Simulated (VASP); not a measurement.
# MgCd3 (Fm-3m) in VASP: notebook

The runs below take MgCd3 through single point, with PBEsol+D3(BJ).

All numbers are computed with VASP 6.6.1; they aren't measurements. Logs are shortened: lines on timing, memory, paths and dates and some standing lists are left out, and cuts for length are marked.

### Step 1. The crystal as given

Symmetry: Fm-3m, No. 225, cubic system. The conventional cell has a = 7.081 Å, b = 7.081 Å, c = 7.081 Å, α = 90.00°, β = 90.00°, γ = 90.00°. Mg (site symmetry m-3m) is surrounded by 8 Cd at 3.07 Å. Cd (site symmetry m-3m) is surrounded by 8 Cd at 3.07 Å. Around Cd (site symmetry -43m) lie 4 Mg at 3.07 Å and 4 Cd at 3.07 Å.

The cell comes from a database or a generator and needn't be the stable form of this composition.

### Step 2. Single point, PBEsol+D3(BJ)

Contents of INCAR:

```
SYSTEM = MgCd3
PREC = Accurate ; ENCUT = 520
EDIFF = 1E-6 ; ISMEAR = 1
SIGMA = 0.15 ; LREAL = .False.
LASPH = .True. ; NELM = 80
ALGO = Normal ; ISIF = 2
LWAVE = .False. ; LCHARG = .False.
GGA = PS ; IVDW = 12
NBANDS = 27
```

Contents of KPOINTS:

```
regular mesh
0
Gamma
  2 2 2
  0 0 0
```

Contents of POSCAR:

```
MgCd3
1.0
    0.0000000000      3.5403250000      3.5403250000
    3.5403250000      0.0000000000      3.5403250000
    3.5403250000      3.5403250000      0.0000000000
Mg Cd
1 3
Direct
    0.5000000000      0.5000000000      0.5000000000
    0.0000000000      0.0000000000      0.0000000000
    0.2500000000      0.2500000000      0.2500000000
    0.7500000000      0.7500000000      0.7500000000
```

Potentials or basis: VASP PAW PBE potentials, release 64 (Mg, Cd).

Command:

```console
> cat potpaw_PBE.64/Mg/POTCAR potpaw_PBE.64/Cd/POTCAR > POTCAR
> mpirun -np 1 vasp_std > vasp.out
```

OUTCAR:

```text
SYSTEM = MgCd3
   PREC = Accurate
   ENCUT = 520
   EDIFF = 1E-6
   ISMEAR = 1
   LREAL = .False.
   LASPH = .True.
   NELM = 80
   ISIF = 2
   GGA = PS
   IVDW = 12
 IVDW          = 12

 ion  position               nearest neighbor table
   1  0.500  0.500  0.500-   3 3.07   3 3.07   3 3.07   3 3.07   4 3.07   4 3.07   4 3.07   4 3.07
                             2 3.54   2 3.54   2 3.54   2 3.54   2 3.54   2 3.54
   2  0.000  0.000  0.000-   4 3.07   4 3.07   4 3.07   3 3.07   4 3.07   3 3.07   3 3.07   3 3.07
                             1 3.54   1 3.54   1 3.54   1 3.54   1 3.54   1 3.54
   3  0.250  0.250  0.250-   2 3.07   2 3.07   2 3.07   1 3.07   2 3.07   1 3.07   1 3.07   1 3.07
                             4 3.54   4 3.54   4 3.54   4 3.54   4 3.54   4 3.54
   4  0.750  0.750  0.750-   1 3.07   1 3.07   1 3.07   1 3.07   2 3.07   2 3.07   2 3.07   2 3.07
                             3 3.54   3 3.54   3 3.54   3 3.54   3 3.54   3 3.54

  LATTYP: Found a face centered cubic cell.
 ALAT       =     7.0806500000

  Lattice vectors:

 A1 = (   0.0000000000,   3.5403250000,   3.5403250000)
 A2 = (   3.5403250000,   0.0000000000,   3.5403250000)
 A3 = (   3.5403250000,   3.5403250000,   0.0000000000)

Analysis of symmetry for initial positions (statically):
=====================================================================
 Subroutine PRICEL returns:
 Original cell was already a primitive cell.

 Routine SETGRP: Setting up the symmetry group for a
 face centered cubic supercell.

 Subroutine GETGRP returns: Found 48 space group operations
[... 9 lines left out ...]

 Routine SETGRP: Setting up the symmetry group for a
 face centered cubic supercell.

 Subroutine GETGRP returns: Found 48 space group operations
[... 11 lines left out ...]
                                     Primitive cell

  volume of cell :      88.7482

  direct lattice vectors                    reciprocal lattice vectors
     0.000000000  3.540325000  3.540325000    -0.141229972  0.141229972  0.141229972
     3.540325000  0.000000000  3.540325000     0.141229972 -0.141229972  0.141229972
     3.540325000  3.540325000  0.000000000     0.141229972  0.141229972 -0.141229972

  length of vectors
     5.006775630  5.006775630  5.006775630     0.244617487  0.244617487  0.244617487

  position of ions in fractional coordinates (direct lattice)
     0.500000000  0.500000000  0.500000000
     0.000000000  0.000000000  0.000000000
     0.250000000  0.250000000  0.250000000
     0.750000000  0.750000000  0.750000000

  ion indices of the primitive-cell ions
   primitive index   ion index
                 1           1
                 2           2
                 3           3
                 4           4

----------------------------------------------------------------------------------------

 KPOINTS: regular mesh

Automatic generation of k-mesh.
 Grid dimensions read from file:
 generate k-points for:    2    2    2

 Generating k-lattice:

  Cartesian coordinates                     Fractional coordinates (reciprocal lattice)
    -0.070614986  0.070614986  0.070614986     0.500000000  0.000000000  0.000000000
     0.070614986 -0.070614986  0.070614986     0.000000000  0.500000000  0.000000000
     0.070614986  0.070614986 -0.070614986     0.000000000  0.000000000  0.500000000

  Length of vectors
     0.122308743  0.122308743  0.122308743

  Shift w.r.t. Gamma in fractional coordinates (k-lattice)
     0.000000000  0.000000000  0.000000000

 Subroutine IBZKPT returns following result:
 ===========================================

 Found      3 irreducible k-points:

 Following reciprocal coordinates:
            Coordinates               Weight
  0.000000  0.000000  0.000000      1.000000
  0.500000  0.000000  0.000000      4.000000
  0.500000  0.500000  0.000000      3.000000
   k-points           NKPTS =      3   k-points in BZ     NKDIM =      3   number of bands    NBANDS=     27
   number of dos      NEDOS =    301   number of ions     NIONS =      4
   total plane-waves  NPLWV =  64000
   dimension x,y,z NGX =    40 NGY =   40 NGZ =   40
   dimension x,y,z NGXF=    80 NGYF=   80 NGZF=   80
   ions per type =               1   3
   NGX,Y,Z   is equivalent  to a cutoff of  13.28, 13.28, 13.28 a.u.
   NGXF,Y,Z  is equivalent  to a cutoff of  26.56, 26.56, 26.56 a.u.
 SYSTEM =  MgCd3
   PREC   = accura    normal or accurate (medium, high low for compatibility)
   ISTART =      0    job   : 0-new  1-cont  2-samecut
   ICHARG =      2    charge: 1-file 2-atom 10-const
   ISPIN  =      1    spin polarized calculation?
   LNONCOLLINEAR =      F non collinear calculations
   LSORBIT =      F    spin-orbit coupling
   LASPH  =      T    aspherical Exc in radial PAW
   ENCUT  =  520.0 eV  38.22 Ry    6.18 a.u.   9.31  9.31  9.31*2*pi/ulx,y,z
   NELM   =     80;   NELMIN=  2; NELMDL= -5     # of ELM steps
   EDIFF  = 0.1E-05   stopping-criterion for ELM
   LREAL  =      F    real-space projection
   EDIFFG = 0.1E-04   stopping-criterion for IOM
   NSW    =      0    number of steps for IOM
   IBRION =     -1    ionic relax: 0-MD 1-quasi-New 2-CG
   NFREE  =      0    steps in history (QN), initial steepest desc. (CG)
   ISIF   =      2    stress and relaxation
   ISYM   =      2    0-nonsym 1-usesym 2-fastsym
   POTIM  = 0.5000    time-step for ionic-motion
   TEBEG  =    0.0;   TEEND  =   0.0 temperature during run
   PSTRESS=    0.0 pullay stress
   NELECT =      38.0000    total number of electrons
   NUPDOWN=      -1.0000    fix difference up-down
   EMIN   =  10.00;   EMAX   =-10.00  energy-range for DOS
   EFERMI =   0.00;   METHOD = LEGACY
   ISMEAR =     1;   SIGMA  =   0.15  broadening in eV -4-tet -1-fermi 0-gaus
   EFERMI_NEDOS =   21; number of points for ismear=-14 and -15
   IALGO  =     38    algorithm
   IMIX   =      4    mixing-type and parameters
     AMIX     =   0.40;   BMIX     =  1.00
     AMIX_MAG =   1.60;   BMIX_MAG =  1.00
  volume/ion in A,a.u.               =      22.19       149.73
  Fermi-wavevector in a.u.,A,eV,Ry     =   1.233908  2.331749 20.715275  1.522530
  Thomas-Fermi vector in A             =   2.368620
   LORBIT       =      0    0 simple, 1 ext, 2 COOP (PROOUT), +10 PAW based schemes
   GGA     = PS    functional components
   LHFCALC =     F    Hartree Fock is set to
   AEXX    =    0.0000 exact exchange contribution
   IVDW    =    12    specifies the selected vdW correction
   LEPSILON=     F    determine dielectric tensor
   LRPA    =     F    only Hartree local field effects (RPA)
 non-spin polarized calculation
 Methfessel and Paxton  Order N= 1 SIGMA  =   0.15
  energy-cutoff  :      520.00
  volume of cell :       88.75
 maximum number of plane-waves:      2421
 NGX is ok and might be reduce to    40
   NGX = 19   NGY = 19   NGZ = 19

 number of electron      38.0000002 magnetization

 Free energy of the ion-electron system (eV)
  ---------------------------------------------------
  ext. energy  EPLUGINS =         0.00000000
  ---------------------------------------------------
  free energy    TOTEN  =        -3.23378571 eV

  energy without entropy =       -3.20457119  energy(sigma->0) =       -3.22404754

 E-fermi :   3.3335     XC(G=0): -10.4745

 val. band max:        3.3078507678   @ k =   0.5000   0.0000   0.0000
 cond. band min:       3.5008894330   @ k =   0.5000   0.0000   0.0000
 fundamental gap:      0.1930386652
 Fermi energy:         3.3334723066

 k-point     1 :       0.0000    0.0000    0.0000
  band No.  band energies     occupation
      1      -6.7208      2.00000
      2      -6.7208      2.00000
      3      -6.4961      2.00000
      4      -6.4961      2.00000
      5      -6.4961      2.00000
      6      -6.4123      2.00000
      7      -6.4123      2.00000
      8      -6.4123      2.00000
      9      -5.8778      2.00000
     10      -5.8778      2.00000
     11      -5.7597      2.00000
     12      -5.7597      2.00000
     13      -5.7597      2.00000
     14      -5.7528      2.00000
     15      -5.7528      2.00000
     16      -5.7320      2.00000
     17       3.6588     -0.00892
     18       4.1586     -0.00000
     19       4.1586     -0.00000
     20       4.1586     -0.00000
     21       4.6035     -0.00000
     22       5.0590     -0.00000
     23       5.0590     -0.00000
     24       5.0590     -0.00000
     25       6.1792     -0.00000
     26       6.1792     -0.00000
     27       6.1792     -0.00000

 k-point     2 :       0.5000    0.0000    0.0000
  band No.  band energies     occupation
      1      -6.5923      2.00000
      2      -6.5923      2.00000
      3      -6.5338      2.00000
      4      -6.4262      2.00000
      5      -6.4262      2.00000
      6      -6.3232      2.00000
      7      -6.2824      2.00000
      8      -6.2824      2.00000
      9      -6.2063      2.00000
     10      -6.2063      2.00000
     11      -6.0008      2.00000
     12      -5.8187      2.00000
     13      -5.8187      2.00000
     14      -5.6558      2.00000
     15      -5.6558      2.00000
     16      -3.1546      2.00000
     17      -3.0183      2.00000
     18       3.3079      1.28448
     19       3.3079      1.28448
     20       3.5009     -0.06672
     21       3.8541     -0.00001
     22       3.9415     -0.00000
     23       3.9415     -0.00000
     24       9.4748      0.00000
     25       9.4748      0.00000
     26       9.6321      0.00000
     27       9.8489      0.00000

 k-point     3 :       0.5000    0.5000    0.0000
  band No.  band energies     occupation
      1      -6.7507      2.00000
      2      -6.6093      2.00000
      3      -6.5996      2.00000
      4      -6.5996      2.00000
      5      -6.4622      2.00000
      6      -6.2626      2.00000
      7      -6.2524      2.00000
      8      -6.2524      2.00000
      9      -6.0752      2.00000
     10      -5.9821      2.00000
     11      -5.9168      2.00000
     12      -5.8869      2.00000
     13      -5.8653      2.00000
     14      -5.6093      2.00000
     15      -5.6093      2.00000
     16      -2.3680      2.00000
     17      -2.1615      2.00000
     18       0.6865      2.00000
     19       0.6865      2.00000
     20       1.1401      2.00000
     21       2.4483      2.00000
     22       9.4592      0.00000
     23       9.4592      0.00000
     24      10.4525      0.00000
     25      10.4525      0.00000
     26      10.7615      0.00000
     27      11.3139      0.00000

------------------------ aborting loop because EDIFF is reached ----------------------------------------

 Edisp (eV)   -1.45894

 E8    (eV) :    -0.9742

  FORCE on cell =-STRESS in cart. coord.  units (eV):
  Direction    XX          YY          ZZ          XY          YZ          ZX
  --------------------------------------------------------------------------------------
  -------------------------------------------------------------------------------------
  Total      -2.37264    -2.37264    -2.37264     0.00000    -0.00000     0.00000
  in kB     -42.83350   -42.83350   -42.83350     0.00000    -0.00000     0.00000
  external pressure =      -42.83 kB  Pullay stress =        0.00 kB

 VOLUME and BASIS-vectors are now :
 -----------------------------------------------------------------------------
  energy-cutoff  :      520.00
  volume of cell :       88.75
      direct lattice vectors                 reciprocal lattice vectors
     0.000000000  3.540325000  3.540325000    -0.141229972  0.141229972  0.141229972
     3.540325000  0.000000000  3.540325000     0.141229972 -0.141229972  0.141229972
     3.540325000  3.540325000  0.000000000     0.141229972  0.141229972 -0.141229972

 POSITION                                       TOTAL-FORCE (eV/Angst)
 -----------------------------------------------------------------------------------
      3.54033      3.54033      3.54033        -0.000000      0.000000     -0.000000
      0.00000      0.00000      0.00000        -0.000000      0.000000     -0.000000
      1.77016      1.77016      1.77016        -0.000000     -0.000000     -0.000000
      5.31049      5.31049      5.31049         0.000000      0.000000      0.000000
 -----------------------------------------------------------------------------------
    total drift:                               -0.000000     -0.000000      0.000000

  FREE ENERGIE OF THE ION-ELECTRON SYSTEM (eV)
  ---------------------------------------------------
  free  energy   TOTEN  =        -4.6927240013 eV

  energy  without entropy=       -4.6635094807  energy(sigma->0) =       -4.68298583
```

Wall time 20 s (1 thread of Intel Xeon 6975P-C, shared host); peak memory 0.23 GiB.

Results:

| Item | Value |
| --- | --- |
| Free energy | -4.6927 eV |
| Pressure | -4.3 GPa |
| Band gap on the k mesh | none (metal or under the smearing width) |
| Dispersion energy per atom | -0.365 eV |

Levels at points of the mesh, in eV from the Fermi level:
```tsv
k point	band 17	band 18	band 19	band 20	band 21	band 22
(0.00, 0.00, 0.00)	0.33	0.83	0.83	0.83	1.27	1.73
(0.50, 0.00, 0.00)	-6.35	-0.03	-0.03	0.17	0.52	0.61
(0.50, 0.50, 0.00)	-5.49	-2.65	-2.65	-2.19	-0.89	6.13
```

Caveat: the k mesh is coarse (spacing up to 0.77 Å⁻¹), so the values aren't converged; three body term missing; the PAW data sets were made with another functional, which shifts forces and pressure a little; pairwise dispersion overbinds metals, which lowers pressure and volume.

### Step 3. Single point, PBEsol+D3(BJ)

Contents of INCAR:

```
PREC     = Accurate       # precision mode
ENCUT    = 520            # plane-wave cutoff, eV
EDIFF    = 1E-7           # SCF threshold, eV
ISMEAR   = 1              # smearing method
SIGMA    = 0.15           # smearing width, eV
LREAL    = F              # projectors in reciprocal space
LASPH    = T              # aspherical terms in the spheres
NELM     = 80             # most SCF steps
ALGO     = Normal         # electronic algorithm
ISIF     = 2              # what is computed and relaxed
LWAVE    = F              # write WAVECAR
LCHARG   = F              # write CHGCAR
GGA      = PS             # functional
IVDW     = 12             # dispersion correction
NBANDS   = 27             # bands
```

Contents of KPOINTS:

```
regular mesh
0
Gamma
  3 3 3
```

POSCAR is that of step 2.

Potentials or basis: VASP PAW PBE potentials, release 64 (Mg, Cd).

Command:

```console
> cat potpaw_PBE.64/Mg/POTCAR potpaw_PBE.64/Cd/POTCAR > POTCAR
> mpirun -np 1 vasp_std > vasp.out
```

OUTCAR:

```text
PREC = Accurate
   ENCUT = 520
   EDIFF = 1E-7
   ISMEAR = 1
   LREAL = F
   LASPH = T
   NELM = 80
   ISIF = 2
   GGA = PS
   IVDW = 12
 IVDW          = 12

 ion  position               nearest neighbor table
   1  0.500  0.500  0.500-   3 3.07   3 3.07   3 3.07   3 3.07   4 3.07   4 3.07   4 3.07   4 3.07
                             2 3.54   2 3.54   2 3.54   2 3.54   2 3.54   2 3.54
   2  0.000  0.000  0.000-   4 3.07   4 3.07   4 3.07   3 3.07   4 3.07   3 3.07   3 3.07   3 3.07
[... 308 lines left out ...]
  Direction    XX          YY          ZZ          XY          YZ          ZX
  --------------------------------------------------------------------------------------
  -------------------------------------------------------------------------------------
  Total      -2.62180    -2.62180    -2.62180     0.00000    -0.00000    -0.00000
  in kB     -47.33160   -47.33160   -47.33160     0.00000    -0.00000    -0.00000
  external pressure =      -47.33 kB  Pullay stress =        0.00 kB

 VOLUME and BASIS-vectors are now :
 -----------------------------------------------------------------------------
  energy-cutoff  :      520.00
  volume of cell :       88.75
      direct lattice vectors                 reciprocal lattice vectors
     0.000000000  3.540325000  3.540325000    -0.141229972  0.141229972  0.141229972
     3.540325000  0.000000000  3.540325000     0.141229972 -0.141229972  0.141229972
     3.540325000  3.540325000  0.000000000     0.141229972  0.141229972 -0.141229972

 POSITION                                       TOTAL-FORCE (eV/Angst)
 -----------------------------------------------------------------------------------
      3.54033      3.54033      3.54033         0.000000      0.000000      0.000000
      0.00000      0.00000      0.00000         0.000000      0.000000      0.000000
      1.77016      1.77016      1.77016        -0.000000     -0.000000     -0.000000
      5.31049      5.31049      5.31049         0.000000      0.000000      0.000000
 -----------------------------------------------------------------------------------
    total drift:                               -0.000000     -0.000000      0.000000

  FREE ENERGIE OF THE ION-ELECTRON SYSTEM (eV)
  ---------------------------------------------------
  free  energy   TOTEN  =        -6.5924617053 eV

  energy  without entropy=       -6.5897701992  energy(sigma->0) =       -6.59156454
```

It took 25 s on 1 thread of Intel Xeon 6975P-C, shared host; peak memory 0.24 GiB.

Results:

```
Free energy                : -6.5925 eV
Pressure                   : -4.7 GPa
Band gap on the k mesh     : none (metal or under the smearing width)
Dispersion energy per atom : -0.365 eV
```

Caveat: the k mesh is coarse (spacing up to 0.51 Å⁻¹), so the values aren't converged; three body term missing; the PAW data sets were made with another functional, which shifts forces and pressure a little; pairwise dispersion overbinds metals, which lowers pressure and volume.

### Step 4. Single point, PBEsol+D3(BJ)

Contents of INCAR:

```
PREC     = Accurate       # precision mode
ENCUT    = 520            # plane-wave cutoff, eV
EDIFF    = 1E-6           # SCF threshold, eV
ISMEAR   = 1              # smearing method
SIGMA    = 0.15           # smearing width, eV
LREAL    = False          # projectors in reciprocal space
LASPH    = True           # aspherical terms in the spheres
NELM     = 60             # most SCF steps
ALGO     = Normal         # electronic algorithm
ISIF     = 2              # what is computed and relaxed
LWAVE    = False          # write WAVECAR
LCHARG   = False          # write CHGCAR
GGA      = PS             # functional
IVDW     = 12             # dispersion correction
NBANDS   = 27             # bands
```

Contents of KPOINTS:

```
Automatic mesh
0
Gamma
  4 4 4
```

POSCAR is that of step 3.

Command:

```console
> cat potpaw_PBE.64/Mg/POTCAR potpaw_PBE.64/Cd/POTCAR > POTCAR
> mpirun -np 1 vasp_std > vasp.out
```

Wall time 30 s (1 thread of Intel Xeon 6975P-C, shared host); peak memory 0.24 GiB.

Results (log left out):

* Free energy: -6.7670 eV
* Pressure: -4.7 GPa
* Band gap on the k mesh: none (metal or under the smearing width)
* Dispersion energy per atom: -0.365 eV

Levels at points of the mesh, in eV from the Fermi level:
```
           k point  band 15  band 16  band 17  band 18  band 19  band 20  band 21  band 22
(0.00, 0.00, 0.00)    -8.34    -8.33     1.12     1.59     1.59     1.59     1.96     2.45
(0.50, 0.00, 0.00)    -8.27    -5.76    -5.59     0.70     0.70     0.88     1.31     1.38
(0.50, 0.50, 0.00)    -8.22    -4.93    -4.79    -1.90    -1.90    -1.41    -0.15     6.90
```

Caveat: the k mesh is coarse (spacing up to 0.38 Å⁻¹), so the values aren't converged; three body term missing; the PAW data sets were made with another functional, which shifts forces and pressure a little; pairwise dispersion overbinds metals, which lowers pressure and volume.

### Step 5. Overview

| k mesh | gap on the mesh (eV) | pressure (GPa) |
| --- | --- | --- |
| 2 × 2 × 2 | none | -4.3 |
| 3 × 3 × 3 | none | -4.7 |
| 4 × 4 × 4 | none | -4.7 |

Alike in all rows: task single point; level PBEsol+D3(BJ); potentials or basis VASP PAW PBE potentials, release 64 (Mg, Cd); no spin polarisation; cell as given; cutoff (eV) 520; smearing methfessel-paxton 0.15 eV; the mesh is coarse, so values aren't converged.

Caveats: all runs use coarse meshes; three body term missing; the PAW data sets were made with another functional, which shifts forces and pressure a little; pairwise dispersion overbinds metals, which lowers pressure and volume.

Absolute energies hang on the potentials; compare differences alone.
